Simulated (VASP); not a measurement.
# SiNi: structure and properties in VASP

How well does PBE + U reproduce what experiment finds for SiNi? The cell is relaxed first, and properties follow on it. The steps: full relaxation (PBE + U), second relaxation, single point with fields (PBE + U), bands along the symmetry lines (PBE + U), density of states (PBE + U), zone-centre phonons (PBE + U) and self-consistent run (PBE + U), changed input. The start is a cell from a database of measured crystal structures.

Main program and level: VASP 6.6.1; PBE, DFT+U (Ni d 4 eV), spin-polarised from a ferromagnetic start; plane waves and PAW (Si, Ni).

The experiments to compare with:

“NiSi: New venue for antiferromagnetic spintronics” (2023, arxiv:2303.11387) reports for NiSi, orthorhombic Pnma, by powder XRD, Rietveld refinement (slow-cooled melt-grown crystal, powder pattern): lattice constant a (a, Pnma setting) 5.178 Å [measurement temperature of the powder XRD not stated]; lattice constant b (b, Pnma setting) 3.331 Å [measurement temperature of the powder XRD not stated].

## (1) Starting point

Before any relaxation, the start is as follows. It takes space group Pnma (No. 62, orthorhombic). Conventional cell: a = 5.173 Å, b = 3.338 Å, c = 5.605 Å, α = 90.00°, β = 90.00°, γ = 90.00°. Si has 6 Ni at 2.28 to 2.40 Å nearest. Nearest to Ni lie 6 Si at 2.28 to 2.40 Å. Farther neighbours are not listed.

As a file:

```xyz
8
Lattice="5.1731 0.0000 0.0000 0.0000 3.3381 0.0000 0.0000 0.0000 5.6049" Properties=species:S:1:pos:R:3 pbc="T T T"
Si    1.6620    2.5036    0.4624
Si    0.9245    0.8345    3.2649
Si    4.2486    2.5036    2.3400
Si    3.5111    0.8345    5.1425
Ni    0.0403    0.8345    1.0510
Ni    2.5463    2.5036    3.8535
Ni    2.6268    0.8345    1.7514
Ni    5.1328    2.5036    4.5539
```

## (2) Full relaxation (PBE + U)

The start need not lie at this functional's minimum. ISIF = 3 frees volume, shape and positions, and EDIFFG sets the threshold on forces and stress at which the search stops. PBE, the usual starting point, adds the gradient of the density. A Hubbard U penalises fractional filling of the localised shell, which semilocal functionals favour.

INCAR

```
SYSTEM = SiNi
PREC = Accurate
ENCUT = 400
EDIFF = 1E-06
NELM = 100
ISMEAR = 0
SIGMA = 0.05
LREAL = .FALSE.
ALGO = Normal
GGA = PE
NBANDS = 43
ISPIN = 2
MAGMOM = 0 0 0 0 1 1 1 1
LDAU = .TRUE.
LDAUTYPE = 2
LDAUL = -1 2
LDAUU = 0 4
LDAUJ = 0 0
LDAUPRINT = 1
LASPH = .TRUE.
LMAXMIX = 4
LORBIT = 11
LWAVE = .FALSE.
LCHARG = .FALSE.
KPAR = 4
IBRION = 2
NSW = 60
ISIF = 3
EDIFFG = -0.01
```

POSCAR

```
SiNi
1.0
    5.1731000000      0.0000000000      0.0000000000
    0.0000000000      3.3381000000      0.0000000000
    0.0000000000      0.0000000000      5.6049000000
Si Ni
4 4
Direct
    0.3212800000      0.7500000000      0.0825000000
    0.1787200000      0.2500000000      0.5825000000
    0.8212800000      0.7500000000      0.4175000000
    0.6787200000      0.2500000000      0.9175000000
    0.0077900000      0.2500000000      0.1875200000
    0.4922100000      0.7500000000      0.6875200000
    0.5077900000      0.2500000000      0.3124800000
    0.9922100000      0.7500000000      0.8124800000
```

KPOINTS

```
Automatic mesh
0
Gamma
5 7 4
0 0 0
```

Potentials, in the order of the species: Si and Ni (PBE family, release 64).

Launch:

```sh
> mpirun -np 4 vasp_std
```

Output:

```text
[banner, memory and clock lines left out]
running    4 mpi-ranks, on    1 nodes
 distrk:  each k-point on    1 cores,    4 groups
 distr:  one band on    1 cores,    1 groups

 POSCAR found type information on POSCAR SiNi
 POSCAR found :  2 types and       8 ions
 LDA part: xc-table for (Slater+PW92), standard interpolation
 POSCAR, INCAR and KPOINTS ok, starting setup
 FFT: planning ... GRIDC
 FFT: planning ... GRID_SOFT
 FFT: planning ... GRID
 WAVECAR not read
 entering main loop
       N       E                     dE             d eps       ncg     rms          rms(c)
DAV:   1     0.339984746374E+03    0.33998E+03   -0.20077E+04  6192   0.127E+03
DAV:   2    -0.100474335726E+02   -0.35003E+03   -0.32944E+03  6211   0.295E+02
DAV:   3    -0.399885133951E+02   -0.29941E+02   -0.28877E+02  6985   0.105E+02
DAV:   4    -0.407562852057E+02   -0.76777E+00   -0.76446E+00  7364   0.161E+01
DAV:   5    -0.407759192248E+02   -0.19634E-01   -0.19628E-01  7423   0.238E+00    0.239E+01
DAV:   6    -0.454384332421E+02   -0.46625E+01   -0.49622E+01  7133   0.110E+02    0.244E+01
DAV:   7    -0.378638922935E+02    0.75745E+01   -0.21062E+01  7208   0.724E+01    0.508E+00
DAV:   8    -0.379828361627E+02   -0.11894E+00   -0.16617E+00  8330   0.910E+00    0.336E+00
DAV:   9    -0.379271822783E+02    0.55654E-01   -0.21679E-01  7446   0.547E+00    0.111E+00
DAV:  10    -0.379310718038E+02   -0.38895E-02   -0.20738E-02  8536   0.162E+00    0.508E-01
DAV:  11    -0.379319250220E+02   -0.85322E-03   -0.42780E-03  9053   0.534E-01    0.229E-01
DAV:  12    -0.379323343761E+02   -0.40935E-03   -0.16816E-03  7485   0.541E-01    0.125E-01
DAV:  13    -0.379324786747E+02   -0.14430E-03   -0.36186E-04  7143   0.251E-01    0.352E-02
DAV:  14    -0.379324824525E+02   -0.37778E-05   -0.66224E-05  7182   0.702E-02    0.185E-02
DAV:  15    -0.379324826419E+02   -0.18938E-06   -0.36553E-06  5821   0.178E-02
   1 F= -.37932483E+02 E0= -.37932398E+02  d E =-.379325E+02  mag=    -0.0004
 curvature:   0.00 expect dE= 0.000E+00 dE for cont linesearch  0.000E+00
 trial: gam= 0.00000 g(F)=  0.322E-02 g(S)=  0.143E+00 ort = 0.000E+00 (trialstep = 0.100E+01)
 search vector abs. value=  0.146E+00
 bond charge predicted
       N       E                     dE             d eps       ncg     rms          rms(c)
DAV:   1    -0.405188092931E+02   -0.25863E+01   -0.21812E+01  7018   0.563E+01    0.154E+01
DAV:   2    -0.424502824950E+02   -0.19315E+01   -0.29408E+01  7066   0.879E+01    0.162E+01
DAV:   3    -0.379671549753E+02    0.44831E+01   -0.11650E+01  7082   0.549E+01    0.207E+00
DAV:   4    -0.379746910087E+02   -0.75360E-02   -0.56684E-01  6828   0.350E+00    0.174E+00
DAV:   5    -0.379434642334E+02    0.31227E-01   -0.55537E-02  7712   0.337E+00    0.509E-01
DAV:   6    -0.379427243307E+02    0.73990E-03   -0.11031E-02  7222   0.964E-01    0.135E-01
DAV:   7    -0.379428598081E+02   -0.13548E-03   -0.54060E-04  8292   0.163E-01    0.754E-02
DAV:   8    -0.379428461287E+02    0.13679E-04   -0.13960E-04  7304   0.149E-01    0.221E-02
DAV:   9    -0.379428481564E+02   -0.20277E-05   -0.17529E-05  7356   0.388E-02    0.623E-03
DAV:  10    -0.379428477830E+02    0.37341E-06   -0.10113E-06  3917   0.140E-02
   2 F= -.37942848E+02 E0= -.37942836E+02  d E =-.103651E-01  mag=    -0.0000
[... from here on, the cycles between the ionic steps are left out ...]
   3 F= -.37973296E+02 E0= -.37973270E+02  d E =-.408132E-01  mag=     0.0000
   4 F= -.37975337E+02 E0= -.37975322E+02  d E =-.204111E-02  mag=    -0.0000
   5 F= -.37976243E+02 E0= -.37976229E+02  d E =-.294691E-02  mag=    -0.0000
   6 F= -.37976776E+02 E0= -.37976762E+02  d E =-.533218E-03  mag=     0.0000
   7 F= -.37976811E+02 E0= -.37976796E+02  d E =-.567809E-03  mag=     0.0000
   8 F= -.37976877E+02 E0= -.37976862E+02  d E =-.668475E-04  mag=     0.0000
   9 F= -.37976938E+02 E0= -.37976923E+02  d E =-.126986E-03  mag=    -0.0000
  10 F= -.37976938E+02 E0= -.37976923E+02  d E =-.127499E-03  mag=    -0.0000
  11 F= -.37976923E+02 E0= -.37976908E+02  d E =-.112268E-03  mag=     0.0000
  12 F= -.37976937E+02 E0= -.37976922E+02  d E =-.126810E-03  mag=    -0.0000
  13 F= -.37976996E+02 E0= -.37976982E+02  d E =-.589422E-04  mag=    -0.0000
 trial-energy change:   -0.000059  1 .order   -0.000060   -0.000084   -0.000036
 step:   1.2851(harm=  1.2851)  dis= 0.00122  next Energy=   -37.977011 (dE=-0.734E-04)
 bond charge predicted
       N       E                     dE             d eps       ncg     rms          rms(c)
DAV:   1    -0.379770371437E+02   -0.40803E-04   -0.68214E-03  6698   0.397E-01    0.475E-02
DAV:   2    -0.379770498107E+02   -0.12667E-04   -0.30114E-04  7438   0.251E-01    0.492E-02
DAV:   3    -0.379770142044E+02    0.35606E-04   -0.12228E-04  7057   0.171E-01    0.129E-02
DAV:   4    -0.379770118014E+02    0.24030E-05   -0.76644E-06  7754   0.244E-02    0.257E-03
DAV:   5    -0.379770117958E+02    0.56507E-08   -0.65638E-07  3426   0.615E-03
  14 F= -.37977012E+02 E0= -.37976997E+02  d E =-.744386E-04  mag=    -0.0000
 curvature:  -0.65 expect dE=-0.410E-04 dE for cont linesearch -0.823E-07
 trial: gam= 0.52623 g(F)=  0.198E-04 g(S)=  0.429E-04 ort = 0.382E-05 (trialstep = 0.845E+00)
 search vector abs. value=  0.989E-04
 reached required accuracy - stopping structural energy minimisation
```

Wall time 3.4 min (4 MPI ranks of AMD EPYC 9R45, shared host); peak memory 1.1 GiB.

The logs omit lines about the potential files and the build; timing stands in the text.

(Continued in part 2 of 8.)

[Lines on the potential files, build, host, timing and source positions are cut from VASP's logs without a mark.]

[Logs are printed without paths, hosts, clocks, repeated set-up lines and the standing remarks that a program may print on its own settings, such as how far it seeks lower states.]

[Hosts, paths, dates, database ids (printed as entryN), source tags and the programs' standing remarks are cut or masked in the printed files.]

[A measured line is paired with the nearest computed mode of its activity, which favours agreement.]

[In band tables of VASP the shares of atoms and orbitals are scaled to a sum of 1 inside the atoms' spheres.]
